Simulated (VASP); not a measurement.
# YBiO2F2 (P1) in VASP: a series of runs, part 2 of 3

VASP 6.6.1.

## (3) Single point, PBEsol

INCAR reads:

```
SYSTEM = YBiO2F2
ALGO     = Normal         ! electronic algorithm
EDIFF    = 1E-6           ! SCF threshold, eV
ENCUT    = 520            ! plane-wave cutoff, eV
GGA      = PS             ! functional
GGA_COMPAT= .False.      
ISIF     = 2              ! what is computed and relaxed
ISMEAR   = -1             ! smearing method
ISYM     = -1           
LASPH    = .True.         ! aspherical terms in the spheres
LCHARG   = .False.        ! write CHGCAR
LREAL    = Auto         
LWAVE    = .False.        ! write WAVECAR
NBANDS   = 93             ! bands
NELM     = 120            ! most SCF steps
PREC     = Accurate       ! precision mode
SIGMA    = 0.0689         ! smearing width, eV
```

KPOINTS reads:

```
explicit points
4
Reciprocal
  0.25000000   0.25000000   0.25000000 2
  0.25000000   0.25000000   0.75000000 2
  0.25000000   0.75000000   0.25000000 2
  0.25000000   0.75000000   0.75000000 2
```

POSCAR reads:

```
YBiO2F2
1.0
   -3.9544911423     -3.9544911423      0.0000000000
    0.0000000000      0.0000000000      5.6519982757
   -3.9544911423      7.9089822846      0.0000000000
Y Bi O F
3 3 6 6
Direct
    0.6300463390     -0.0109899184      0.3203512886
    0.3327946090      0.0181362405      0.6520216063
   -0.0305320362     -0.0107054173      0.0173308434
    0.1463728149      0.4956616870      0.3504797331
    0.8331791748      0.4780436703      0.6776546557
    0.4574784133      0.4953149069      0.0038871415
    0.4801707556      0.7338648736      0.4987379992
    0.1097727413      0.7208514230      0.8176467086
    0.8286179474      0.7501826422      0.1569384389
    0.2781695446      0.2468877257      0.1604251918
   -0.0016951191      0.2433887862      0.5019240812
    0.5814523919      0.2765828869      0.8002419408
    0.4693477028      0.2004744065      0.4941191158
    0.1162069447      0.2122633344      0.8265646702
    0.7815896463      0.1904972273      0.1495387511
    0.3282305156      0.7645931207      0.1807272561
   -0.0268922927      0.7665044801      0.4904616709
    0.6377762842      0.8480655454      0.8327370614
```

Potentials or basis: VASP PAW PBE potentials, release 64 (Y_sv, Bi_d, O, F).

On the command line:

```bash
$ cat potpaw_PBE.64/Y_sv/POTCAR potpaw_PBE.64/Bi_d/POTCAR potpaw_PBE.64/O/POTCAR potpaw_PBE.64/F/POTCAR > POTCAR
$ mpirun -np 1 vasp_std > vasp.out
```

OUTCAR:

```text
SYSTEM = YBiO2F2
   EDIFF = 1E-6
   ENCUT = 520
   GGA = PS
   ISIF = 2
   ISMEAR = -1
   ISYM = -1
   LASPH = .True.
   LREAL = Auto
   NELM = 120
   PREC = Accurate

 ion  position               nearest neighbor table
   1  0.630  0.989  0.320-  16 2.16  15 2.26  13 2.34  17 2.39   7 2.47   9 2.48  10 2.50  11 2.61
                             3 3.74   2 3.80   3 3.82   6 3.85   6 3.90   4 3.95   4 3.96   4 4.01
   2  0.333  0.018  0.652-  13 2.07  12 2.15  18 2.16  11 2.30   7 2.41  14 2.50  17 2.51   8 2.77
                             4 3.70   5 3.77   1 3.80   5 3.88   4 3.89   3 3.98   6 4.01   1 4.10
   3  0.969  0.989  0.017-  15 2.13   9 2.14  18 2.20  10 2.31  16 2.43  14 2.45   8 2.63  12 2.90
                             1 3.74   1 3.82   6 3.93   4 3.95   5 3.97   6 3.97   6 3.98   2 3.98
   4  0.146  0.496  0.350-  11 2.28   7 2.34  17 2.36  10 2.48  13 2.49   9 2.50  16 2.56  15 2.83
                             2 3.70   5 3.83   2 3.89   3 3.95   1 3.95   1 3.96   3 4.00   1 4.01
   5  0.833  0.478  0.678-   8 2.14  14 2.28  12 2.33  11 2.44   7 2.55  17 2.61  13 2.67  18 2.90
                             6 3.76   2 3.77   4 3.83   2 3.88   3 3.97   3 4.06   1 4.08   2 4.10
   6  0.457  0.495  0.004-  10 2.40  16 2.45  12 2.46   8 2.47  15 2.54   9 2.54  14 2.60  18 2.87
                             5 3.76   1 3.85   1 3.90   3 3.93   3 3.97   3 3.98   2 4.01   3 4.02
   7  0.480  0.734  0.499-   4 2.34   2 2.41   1 2.47   5 2.55
   8  0.110  0.721  0.818-   5 2.14   6 2.47   3 2.63   2 2.77
   9  0.829  0.750  0.157-   3 2.14   1 2.48   4 2.50   6 2.54
  10  0.278  0.247  0.160-   3 2.31   6 2.40   4 2.48   1 2.50
  11  0.998  0.243  0.502-   4 2.28   2 2.30   5 2.44   1 2.61
  12  0.581  0.277  0.800-   2 2.15   5 2.33   6 2.46   3 2.90
  13  0.469  0.200  0.494-   2 2.07   1 2.34   4 2.49   5 2.67
  14  0.116  0.212  0.827-   5 2.28   3 2.45   2 2.50   6 2.60
  15  0.782  0.190  0.150-   3 2.13   1 2.26   6 2.54   4 2.83
  16  0.328  0.765  0.181-   1 2.16   3 2.43   6 2.45   4 2.56
  17  0.973  0.767  0.490-   4 2.36   1 2.39   2 2.51   5 2.61
  18  0.638  0.848  0.833-   2 2.16   3 2.20   6 2.87   5 2.90

IMPORTANT INFORMATION: All symmetrisations will be switched off!
NOSYMM: (Re-)initialisation of all symmetry stuff for point group C_1.

----------------------------------------------------------------------------------------

                                     Primitive cell

  volume of cell :     265.1579

[... 114 lines left out ...]
  volume of cell :      265.16
 maximum number of plane-waves:      7143
 NGX is ok and might be reduce to    42
   NGX = 21   NGY = 21   NGZ = 33

 number of electron     155.9999981 magnetization

 Free energy of the ion-electron system (eV)
  ---------------------------------------------------
  ext. energy  EPLUGINS =         0.00000000
  ---------------------------------------------------
  free energy    TOTEN  =      -125.41295677 eV

  energy without entropy =     -125.41295676  energy(sigma->0) =     -125.41295676

 E-fermi :   5.3379     XC(G=0): -10.5320

 val. band max:        3.7888468290   @ k =   0.2500   0.2500   0.7500
 cond. band min:       6.8444886370   @ k =   0.2500   0.2500   0.7500
 fundamental gap:      3.0556418080
 Fermi energy:         5.3378833112

 k-point     1 :       0.2500    0.2500    0.2500
  band No.  band energies     occupation
      1     -37.8023      2.00000
      2     -37.2330      2.00000
      3     -36.6946      2.00000
      4     -20.6589      2.00000
      5     -20.5726      2.00000
      6     -20.4120      2.00000
[... 361 lines left out ...]
     89       9.1679      0.00000
     90       9.2622      0.00000
 [bands above 90 left out]

------------------------ aborting loop because EDIFF is reached ----------------------------------------

  FORCE on cell =-STRESS in cart. coord.  units (eV):
  Direction    XX          YY          ZZ          XY          YZ          ZX
  --------------------------------------------------------------------------------------
  -------------------------------------------------------------------------------------
  Total       -5.4988107     -4.5758774     -1.9777244     -0.3051071     -1.1540625      0.8707259
  in kB      -33.2257551    -27.6490666    -11.9501089     -1.8435650     -6.9732529      5.2612334
  external PRESSURE =     -24.2749768 kB  Pullay stress =       0.0000000 kB

 VOLUME and BASIS-vectors are now :
 -----------------------------------------------------------------------------
  energy-cutoff  :      520.00
  volume of cell :      265.16
      direct lattice vectors                 reciprocal lattice vectors
    -3.954491142 -3.954491142  0.000000000    -0.168584691 -0.084292345  0.000000000
     0.000000000  0.000000000  5.651998276     0.000000000  0.000000000  0.176928575
    -3.954491142  7.908982285  0.000000000    -0.084292345  0.084292345  0.000000000

 POSITION                                       TOTAL-FORCE (eV/Angst)
 -----------------------------------------------------------------------------------
     -3.75834      0.04214      5.58988        -1.244551      0.560810     -0.191653
     -3.89445      3.84079      0.10251         1.080828      1.709140     -1.475842
     -3.90229     -3.69668      5.59149        -0.041841     -1.710615     -0.370889
     -1.96480      2.19311      2.80148        -0.147244     -0.178071      0.431017
     -5.97458      2.06476      2.70190         1.436225     -0.133601      0.656860
     -1.82447     -1.77835      2.79952         0.919514     -1.061284     -0.185774
[... 10 lines left out ...]
     -5.78767      0.03091      4.33228         0.261676     -0.007991      0.399633
     -5.81513      4.06402      4.79327        -0.304232      0.263396     -1.279532
 -----------------------------------------------------------------------------------
    total drift:                               -0.018817      0.000467      0.005700

  FREE ENERGIE OF THE ION-ELECTRON SYSTEM (eV)
  ---------------------------------------------------
  free  energy   TOTEN  =      -125.4129567651 eV

  energy  without entropy=     -125.4129567642  energy(sigma->0) =     -125.41295676
```

stdout:

```text
POSCAR found type information on POSCAR Y BiO F
 POSCAR found :  4 types and      18 ions
 scaLAPACK will be used
 -----------------------------------------------------------------------------
|                                                                             |
|                                                                             |
|     You enforced a specific xc type in the INCAR file but a different       |
|     I HOPE YOU KNOW WHAT YOU ARE DOING!                                     |
|                                                                             |
 -----------------------------------------------------------------------------

 LDA part: xc-table for (Slater+PW92), standard interpolation
 POSCAR, INCAR and KPOINTS ok, starting setup
 FFT: planning ... GRIDC
 FFT: planning ... GRID_SOFT
 FFT: planning ... GRID
 WAVECAR not read
 entering main loop
```

It took 2.5 min on 1 thread of Intel Xeon 6975P-C (Granite Rapids), shared host; peak memory 0.38 GiB.

Results:

```
Free energy            : -125.4130 eV
Pressure               : -2.4 GPa
Largest force          : 2.503 eV/Å
Band gap on the k mesh : 3.06 eV
```

Forces in eV/Å, atoms in the order of the input:
```
Y   -1.245  0.561 -0.192
Y    1.081  1.709 -1.476
Y   -0.042 -1.711 -0.371
Bi  -0.147 -0.178  0.431
Bi   1.436 -0.134  0.657
Bi   0.920 -1.061 -0.186
O    0.401 -0.046  0.115
O   -1.927  0.612  0.146
O    0.234  1.134 -0.848
O   -0.650 -0.597 -0.125
O    0.704 -0.029  0.107
O   -1.294  0.868  1.447
F    0.080 -2.034  0.534
F   -0.504  0.327 -0.649
F    0.194  0.805  1.063
F    0.804 -0.483  0.227
F    0.262 -0.008  0.400
F   -0.304  0.263 -1.280
```

Caveat: the atoms stand as in a frame of molecular dynamics; the PAW data sets were made with another functional, which shifts forces and pressure a little; spin-orbit coupling is left out, which moves the levels of the heavy elements; a shifted mesh leaves out Γ, where band edges can lie.

(Continued in part 3 of 3.)
